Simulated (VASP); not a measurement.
# Zone-centre spectra of SnS2 (Berndtite-2T)

Wanted: which zone-centre modes of SnS2 (Berndtite-2T) show in Raman and infrared light. The cell is of the CdI2 type, one of the forms listed for this formula. The start is a cell from a database of measured crystal structures.

Method: LDA; plane waves and PAW (Sn_d, S), in the first sound run; inputs show where later runs differ, in VASP 6.6.1.

**What experiment says.**

For SnS2, trigonal, CdI2-type (bulk crystal, 300 K), “Relating chemical bonding to physical properties: The origin of unexpected isotropic properties in layered materials” (2018, arxiv:1807.00599) quotes earlier work: lattice constant a (a axis) 3.6456 ± 0.0004 Å [literature value quoted from an earlier structure determination]; lattice constant c (c axis) 5.8934 ± 0.0011 Å [literature value quoted from an earlier structure determination].

“Low-Frequency Raman Spectroscopy of Few-Layer 2H-SnS2” (2018, arxiv:1807.02214) quotes from earlier work for SnS2, 2H-SnS2 (trigonal, CdI2 type) (bulk 2H-SnS2 from literature): Raman mode (Eg, bulk) 205.5 cm⁻¹ [literature value quoted in the introduction]; Raman mode (A1g, bulk) 315 cm⁻¹ [literature value quoted in the introduction].

The database entry behind the starting cell differs from later determinations by our own check (c about 0.5 % short), so it need not match the best structure at ambient conditions.

**1. Set-up**

The structure is trigonal, space group P-3m1 (No. 164). Conventional cell: a = 3.639 Å, b = 3.639 Å, c = 5.868 Å, α = 90.00°, β = 90.00°, γ = 120.00°. Nearest to Sn lie 6 S at 2.56 Å. Nearest to S lie 3 Sn at 2.56 Å. Farther neighbours and most contacts between anions are not listed.

Coordinates:

```
Sn S
1.0
     3.63900    0.00000    0.00000
    -1.81950    3.15147    0.00000
     0.00000    0.00000    5.86800
Sn S
1 2
Direct
  0.00000 0.00000 0.00000
  0.66667 0.33333 0.75000
  0.33333 0.66667 0.25000
```

**2. Relaxation**

Residual forces or stress would enter what follows, so a relaxation comes first. The thresholds are tight because second derivatives come next.

Input file INCAR:

```
SYSTEM = SnS2
PREC = Accurate
ENCUT = 400
EDIFF = 1E-08
NELM = 100
ISMEAR = 0
SIGMA = 0.01
LREAL = .FALSE.
ALGO = Normal
GGA = CA
NBANDS = 19
LWAVE = .FALSE.
LCHARG = .FALSE.
KPAR = 2
IBRION = 2
NSW = 60
ISIF = 3
EDIFFG = -0.001
```

Input file POSCAR:

```
SnS2
1.0
    3.6390000000      0.0000000000      0.0000000000
   -1.8195000000      3.1514664444      0.0000000000
    0.0000000000      0.0000000000      5.8680000000
Sn S
1 2
Direct
    0.0000000000      0.0000000000      0.0000000000
    0.6666666667      0.3333333333      0.7500000000
    0.3333333333      0.6666666667      0.2500000000
```

Input file KPOINTS:

```
Automatic mesh
0
Gamma
8 8 5
0 0 0
```

Potentials, in the order of the species: Sn_d and S (PBE family, release 64).

Started as:

```sh
mpirun -np 2 vasp_std
```

Output:

```text
[banner, memory and clock lines left out]
running    2 mpi-ranks, on    1 nodes
 distrk:  each k-point on    1 cores,    2 groups
 distr:  one band on    1 cores,    1 groups

 POSCAR found type information on POSCAR SnS
 POSCAR found :  2 types and       3 ions
|                                                                             |
|               ----> ADVICE to this user running VASP <----                  |
|                                                                             |
|     You enforced a specific xc type in the INCAR file but a different       |
|     [... a line on the potential file left out ...]
|     I HOPE YOU KNOW WHAT YOU ARE DOING!                                     |
|                                                                             |

 LDA part: xc-table for (Slater(with rela. corr.)+CA(PZ))
 , standard interpolation
 POSCAR, INCAR and KPOINTS ok, starting setup
 FFT: planning ... GRIDC
 FFT: planning ... GRID_SOFT
 FFT: planning ... GRID
 WAVECAR not read
 entering main loop
       N       E                     dE             d eps       ncg     rms          rms(c)
DAV:   1     0.184846077930E+03    0.18485E+03   -0.10831E+04  1543   0.139E+03
DAV:   2     0.498601772639E+01   -0.17986E+03   -0.17378E+03  1629   0.345E+02
DAV:   3    -0.149570961932E+02   -0.19943E+02   -0.19442E+02  1909   0.110E+02
DAV:   4    -0.156192892660E+02   -0.66219E+00   -0.66116E+00  1863   0.211E+01
DAV:   5    -0.156377780301E+02   -0.18489E-01   -0.18486E-01  2218   0.354E+00    0.815E+00
DAV:   6    -0.151801474455E+02    0.45763E+00   -0.94014E-01  2313   0.119E+01    0.559E+00
DAV:   7    -0.151409178903E+02    0.39230E-01   -0.25786E-01  2005   0.370E+00    0.151E+00
DAV:   8    -0.151369024771E+02    0.40154E-02   -0.24778E-02  2037   0.155E+00    0.652E-01
DAV:   9    -0.151364881742E+02    0.41430E-03   -0.18656E-03  1729   0.344E-01    0.130E-01
DAV:  10    -0.151364770068E+02    0.11167E-04   -0.26331E-04  1947   0.991E-02    0.652E-02
DAV:  11    -0.151364801024E+02   -0.30956E-05   -0.18746E-05  1699   0.283E-02    0.118E-02
DAV:  12    -0.151364802060E+02   -0.10359E-06   -0.11496E-06  2100   0.885E-03    0.592E-03
DAV:  13    -0.151364803230E+02   -0.11706E-06   -0.42527E-07  1823   0.493E-03    0.175E-03
DAV:  14    -0.151364803215E+02    0.15589E-08   -0.60465E-08  1744   0.156E-03
   1 F= -.15136480E+02 E0= -.15136480E+02  d E =-.151365E+02
 curvature:   0.00 expect dE= 0.000E+00 dE for cont linesearch  0.000E+00
 trial: gam= 0.00000 g(F)=  0.852E-04 g(S)=  0.202E-02 ort = 0.000E+00 (trialstep = 0.100E+01)
 search vector abs. value=  0.210E-02
 bond charge predicted
       N       E                     dE             d eps       ncg     rms          rms(c)
DAV:   1    -0.151543869974E+02   -0.17907E-01   -0.38911E-01  1969   0.951E+00    0.762E-01
DAV:   2    -0.151408768494E+02    0.13510E-01   -0.24469E-02  2005   0.263E+00    0.340E-01
DAV:   3    -0.151372333822E+02    0.36435E-02   -0.10910E-02  1990   0.163E+00    0.786E-02
DAV:   4    -0.151371704124E+02    0.62970E-04   -0.57530E-04  1592   0.231E-01    0.422E-02
DAV:   5    -0.151371220011E+02    0.48411E-04   -0.39432E-05  2264   0.620E-02    0.108E-02
DAV:   6    -0.151371190630E+02    0.29382E-05   -0.41488E-06  1742   0.225E-02    0.272E-03
DAV:   7    -0.151371189941E+02    0.68901E-07   -0.30622E-07  1835   0.438E-03    0.117E-03
DAV:   8    -0.151371189887E+02    0.53888E-08   -0.35063E-08  1557   0.166E-03
   2 F= -.15137119E+02 E0= -.15137119E+02  d E =-.638667E-03
[... from here on, the cycles between the ionic steps are left out ...]
   3 F= -.15137235E+02 E0= -.15137235E+02  d E =-.754559E-03
   4 F= -.15137966E+02 E0= -.15137966E+02  d E =-.731252E-03
   5 F= -.15139285E+02 E0= -.15139285E+02  d E =-.205017E-02
   6 F= -.15139443E+02 E0= -.15139443E+02  d E =-.220838E-02
   7 F= -.15140039E+02 E0= -.15140039E+02  d E =-.595794E-03
   8 F= -.15141178E+02 E0= -.15141178E+02  d E =-.173488E-02
   9 F= -.15140517E+02 E0= -.15140517E+02  d E =-.107378E-02
  10 F= -.15141416E+02 E0= -.15141416E+02  d E =-.197233E-02
  11 F= -.15141415E+02 E0= -.15141415E+02  d E =-.197190E-02
  12 F= -.15141426E+02 E0= -.15141426E+02  d E =-.112213E-04
  13 F= -.15141427E+02 E0= -.15141427E+02  d E =-.119450E-04
  14 F= -.15141432E+02 E0= -.15141432E+02  d E =-.503510E-05
  15 F= -.15141432E+02 E0= -.15141432E+02  d E =-.513957E-05
  16 F= -.15141432E+02 E0= -.15141432E+02  d E =-.513685E-05
  17 F= -.15141432E+02 E0= -.15141432E+02  d E =-.168709E-06
 trial-energy change:   -0.000000  1 .order   -0.000000   -0.000001    0.000000
 step:   0.7036(harm=  0.7945)  dis= 0.00000  next Energy=   -15.141432 (dE=-0.186E-06)
 bond charge predicted
       N       E                     dE             d eps       ncg     rms          rms(c)
DAV:   1    -0.151414326076E+02   -0.18629E-06   -0.49232E-06  1957   0.285E-02    0.287E-03
DAV:   2    -0.151414324747E+02    0.13290E-06   -0.40871E-07  1968   0.826E-03    0.120E-03
DAV:   3    -0.151414324320E+02    0.42709E-07   -0.98070E-08  1993   0.443E-03    0.431E-04
DAV:   4    -0.151414324277E+02    0.43428E-08   -0.78111E-09   778   0.103E-03
  18 F= -.15141432E+02 E0= -.15141432E+02  d E =-.181004E-06
 curvature:  -0.29 expect dE=-0.390E-07 dE for cont linesearch -0.347E-08
 trial: gam= 0.07116 g(F)=  0.155E-08 g(S)=  0.132E-06 ort = 0.848E-07 (trialstep = 0.913E+00)
 search vector abs. value=  0.149E-06
 reached required accuracy - stopping structural energy minimisation
```

It took 72 s on 2 MPI ranks of Intel Xeon Platinum 8488C (Sapphire Rapids), shared host; peak memory 0.31 GiB; 2.1 min of CPU time.

Lines that name or quote the potential files are left out of all logs, and their timing lines are given in words.

Parts of OUTCAR (step 2):

```text
ion  position               nearest neighbor table
   1  0.000  0.000  0.000-   2 2.56   3 2.56   2 2.56   3 2.56   2 2.56   3 2.56
   2  0.667  0.333  0.750-   1 2.56   1 2.56   1 2.56
   3  0.333  0.667  0.250-   1 2.56   1 2.56   1 2.56

  LATTYP: Found a hexagonal cell.
 ALAT       =     3.6390000000
 C/A-ratio  =     1.6125309151

 Subroutine GETGRP returns: Found 12 space group operations
 (whereof 12 operations were pure point group operations)

The static configuration has the point symmetry D_3d.

 Found     40 irreducible k-points:

   k-points           NKPTS =     40   k-points in BZ     NKDIM =     40   number of bands    NBANDS=     19

   dimension x,y,z NGX =    24 NGY =   24 NGZ =   40
   dimension x,y,z NGXF=    48 NGYF=   48 NGZF=   80

   ENCUT  =  400.0 eV  29.40 Ry    5.42 a.u.   5.93  5.93  9.57*2*pi/ulx,y,z

   NELECT =      26.0000    total number of electrons

 k-points in reciprocal lattice and weights: Automatic mesh
   0.00000000  0.00000000  0.00000000       0.003
   0.12500000  0.00000000  0.00000000       0.019
   0.25000000  0.00000000  0.00000000       0.019
   0.37500000  0.00000000  0.00000000       0.019
   0.50000000  0.00000000  0.00000000       0.009
   0.12500000  0.12500000  0.00000000       0.019
   0.25000000  0.12500000  0.00000000       0.038
   0.37500000  0.12500000  0.00000000       0.038
   0.25000000  0.25000000  0.00000000       0.019
[...]
0.25000000  0.25000000  0.40000000       0.038
   0.37500000  0.25000000  0.40000000       0.038

 average (electrostatic) potential at core
       1-101.0723       2 -85.3820       3 -85.3820

 E-fermi :   5.1885

 k-point     1 :       0.0000    0.0000    0.0000
  band No.  band energies     occupation
    ...
      9       4.3060      2.00000
     10       4.3060      2.00000
     11       4.5580      2.00000
     12       4.5580      2.00000
     13       5.1410      2.00000
     14       6.7424      0.00000
     15       8.4174      0.00000
     16      10.3133      0.00000
     17      10.3133      0.00000
     18      14.0417      0.00000
    ...

 k-point     2 :       0.1250    0.0000    0.0000
  band No.  band energies     occupation
    ...
      9       2.9148      2.00000
     10       3.7304      2.00000
     11       3.9081      2.00000
     12       4.8186      2.00000
     13       5.1232      2.00000
     14       7.6132      0.00000
     15       9.1417      0.00000
     16      10.0312      0.00000
     17      10.6046      0.00000
     18      13.2348      0.00000
    ...

 k-point     3 :       0.2500    0.0000    0.0000
  band No.  band energies     occupation
    ...
      9       1.3301      2.00000
     10       2.6710      2.00000
     11       3.0083      2.00000
     12       4.8535      2.00000
     13       4.8538      2.00000
     14       7.5098      0.00000
     15       9.5032      0.00000
     16      10.9732      0.00000
     17      11.1399      0.00000
     18      11.9952      0.00000
    ...

  Total       -0.0000695     -0.0000695      0.0028626      0.0000000     -0.0000000      0.0000000
  in kB       -0.0017068     -0.0017068      0.0702825      0.0000000     -0.0000000      0.0000000
  external PRESSURE =       0.0222896 kB  Pullay stress =       0.0000000 kB

  energy-cutoff  :      400.00
  volume of cell :       65.26
      direct lattice vectors                 reciprocal lattice vectors
     3.635542048 -0.000000000  0.000000000     0.275062147  0.158807204 -0.000000000
    -1.817771024  3.148471770  0.000000000     0.000000000  0.317614409  0.000000000
     0.000000000 -0.000000000  5.700987833    -0.000000000 -0.000000000  0.175408198

 POSITION                                       TOTAL-FORCE (eV/Angst)
 -----------------------------------------------------------------------------------
     -0.00000      0.00000      0.00000        -0.000000     -0.000000      0.000000
      1.81777      1.04949      4.23277         0.000000     -0.000000      0.000127
     -0.00000      2.09898      1.46822        -0.000000      0.000000     -0.000127
 -----------------------------------------------------------------------------------
    total drift:                                0.000000     -0.000000     -0.000000

  FREE ENERGIE OF THE ION-ELECTRON SYSTEM (eV)
  ---------------------------------------------------
  free  energy   TOTEN  =       -15.1414324277 eV

  energy  without entropy=      -15.1414324277  energy(sigma->0) =      -15.14143243

 reached required accuracy - stopping structural energy minimisation

[... 3 further parts left out ...]
```

The PAW data sets were made with PBE, though LDA sets exist; this is a small mismatch. The run keeps the 12 symmetry operations of its start, so it cannot find a distortion of lower symmetry.

The steps of the relaxation:

```
step  energy less that of the first step (eV)  largest force (eV/Å)  pressure (GPa)  volume (Å³)
   1                                   0.0000                0.0297           -0.49        67.30
   2                                  -0.0006                0.1134            0.29        66.64
   3                                  -0.0008                0.0896            0.06        66.82
   4                                  -0.0015                0.0686            0.05        66.65
   5                                  -0.0028                0.0053            0.03        66.16
   6                                  -0.0030                0.0261            0.02        65.92
   7                                  -0.0036                0.0232            0.01        65.80
   8                                  -0.0047                0.0142            0.01        65.44
   9                                  -0.0040                0.0032            0.06        64.71
  10                                  -0.0049                0.0059            0.03        65.19
  11                                  -0.0049                0.0057            0.04        65.18
  12                                  -0.0049                0.0072           -0.01        65.24
  13                                  -0.0049                0.0076           -0.03        65.25
  14                                  -0.0050                0.0009            0.00        65.26
  15                                  -0.0050                0.0002            0.00        65.26
  16                                  -0.0050                0.0005           -0.01        65.26
  17                                  -0.0050                0.0000            0.01        65.25
  18                                  -0.0050                0.0001            0.00        65.26
```

```
conventional cell, symmetrised  before  after  change
                         a (Å)   3.639  3.636  -0.1 %
                         b (Å)   3.639  3.636  -0.1 %
                         c (Å)   5.868  5.701  -2.8 %
              volume (Å³/atom)   22.43  21.75  -3.0 %
```

The atoms that moved most (Å, as changes of fractional coordinates times the final cell):

```
atom     dx     dy      dz  length
  S3  0.000  0.000   0.043   0.043
  S2  0.000  0.000  -0.043   0.043
```

Final coordinates:

```
Sn S
1.0
     3.63554    0.00000    0.00000
    -1.81777    3.14847    0.00000
     0.00000    0.00000    5.70099
Sn S
1 2
Direct
  0.00000 0.00000 0.00000
  0.66667 0.33333 0.74246
  0.33333 0.66667 0.25754
```

This step gave:

```yaml
free_energy_toten: -15.14 eV
fermi_energy: 5.189 eV
pressure: 0.002229 GPa
```

At LDA, with these data sets, the largest force is down to 1.3e-4 eV/Å, and the volume now lies -3.0 % from that of the session's start.

**3. Relaxation**

The volume changed, so the plane-wave basis no longer fits the cell; a second relaxation starts from a basis rebuilt for the new cell, with the mesh that the input shows.

INCAR is that of step 2.

Input file POSCAR:

```
SnS2
1.0
    3.6355420478      0.0000000000      0.0000000000
   -1.8177710239      3.1484717700      0.0000000000
    0.0000000000      0.0000000000      5.7009878329
Sn S
1 2
Direct
    0.0000000000      0.0000000000      0.0000000000
    0.6666666667      0.3333333333      0.7424622842
    0.3333333333      0.6666666667      0.2575377158
```

KPOINTS is that of step 2.

Started as:

```sh
mpirun -np 2 vasp_std
```

Output:

```text
[banner, memory and clock lines left out]
running    2 mpi-ranks, on    1 nodes
[...]
[... a notice as in an earlier step ...]

 LDA part: xc-table for (Slater(with rela. corr.)+CA(PZ))
 , standard interpolation
 POSCAR, INCAR and KPOINTS ok, starting setup
[...]
entering main loop
       N       E                     dE             d eps       ncg     rms          rms(c)
DAV:   1     0.183956231556E+03    0.18396E+03   -0.10806E+04  1554   0.140E+03
DAV:   2     0.472947930813E+01   -0.17923E+03   -0.17293E+03  1646   0.353E+02
DAV:   3    -0.149766746613E+02   -0.19706E+02   -0.19298E+02  1870   0.110E+02
DAV:   4    -0.156198833711E+02   -0.64321E+00   -0.64217E+00  1846   0.210E+01
[...]
DAV:  12    -0.151408693846E+02   -0.14112E-06   -0.11093E-06  2112   0.881E-03    0.597E-03
DAV:  13    -0.151408694855E+02   -0.10090E-06   -0.37658E-07  1862   0.482E-03    0.185E-03
DAV:  14    -0.151408694847E+02    0.78080E-09   -0.51357E-08  1700   0.144E-03
   1 F= -.15140869E+02 E0= -.15140869E+02  d E =-.151409E+02
[...]
reached required accuracy - stopping structural energy minimisation
```

The job ended after 8.2 s (2 MPI ranks; peak memory 0.29 GiB; 14 s of CPU time).

From OUTCAR (step 3):

```text
  Total       -0.0017192     -0.0017192     -0.0010293      0.0000000      0.0000000      0.0000000
  in kB       -0.0422113     -0.0422113     -0.0252724      0.0000000      0.0000000      0.0000000
  external PRESSURE =      -0.0365650 kB  Pullay stress =       0.0000000 kB

 POSITION                                       TOTAL-FORCE (eV/Angst)
 -----------------------------------------------------------------------------------
      0.00000      0.00000      0.00000        -0.000000      0.000000      0.000000
      1.81777      1.04949      4.23277         0.000000      0.000000      0.000009
     -0.00000      2.09898      1.46822        -0.000000     -0.000000     -0.000009
 -----------------------------------------------------------------------------------
    total drift:                               -0.000000      0.000000      0.000000

  FREE ENERGIE OF THE ION-ELECTRON SYSTEM (eV)
  ---------------------------------------------------
  free  energy   TOTEN  =       -15.1408694847 eV

  energy  without entropy=      -15.1408694847  energy(sigma->0) =      -15.14086948

[... 2 parts as in an earlier step ...]

[... 2 further parts left out ...]
[key lines of the parts left out:]
E-fermi :   5.1886
```

Little changed from the start: no atom moved by 0.005 Å and no cell edge by 0.1 %.

This step gave:

```
pressure : -0.003657 GPa
```

The forces stay under 1e-4 eV/Å, and the volume now lies -3.0 % from that of the session's start.

(Continued in part 2 of 5.)

[Lines on the potential files, build, host, timing and source positions are cut from VASP's logs without a mark.]

[Logs are printed without paths, hosts, clocks, repeated set-up lines and the standing remarks that a program may print on its own settings, such as how far it seeks lower states.]

[Hosts, paths, dates, database ids (printed as entryN), source tags and the programs' standing remarks are cut or masked in the printed files.]
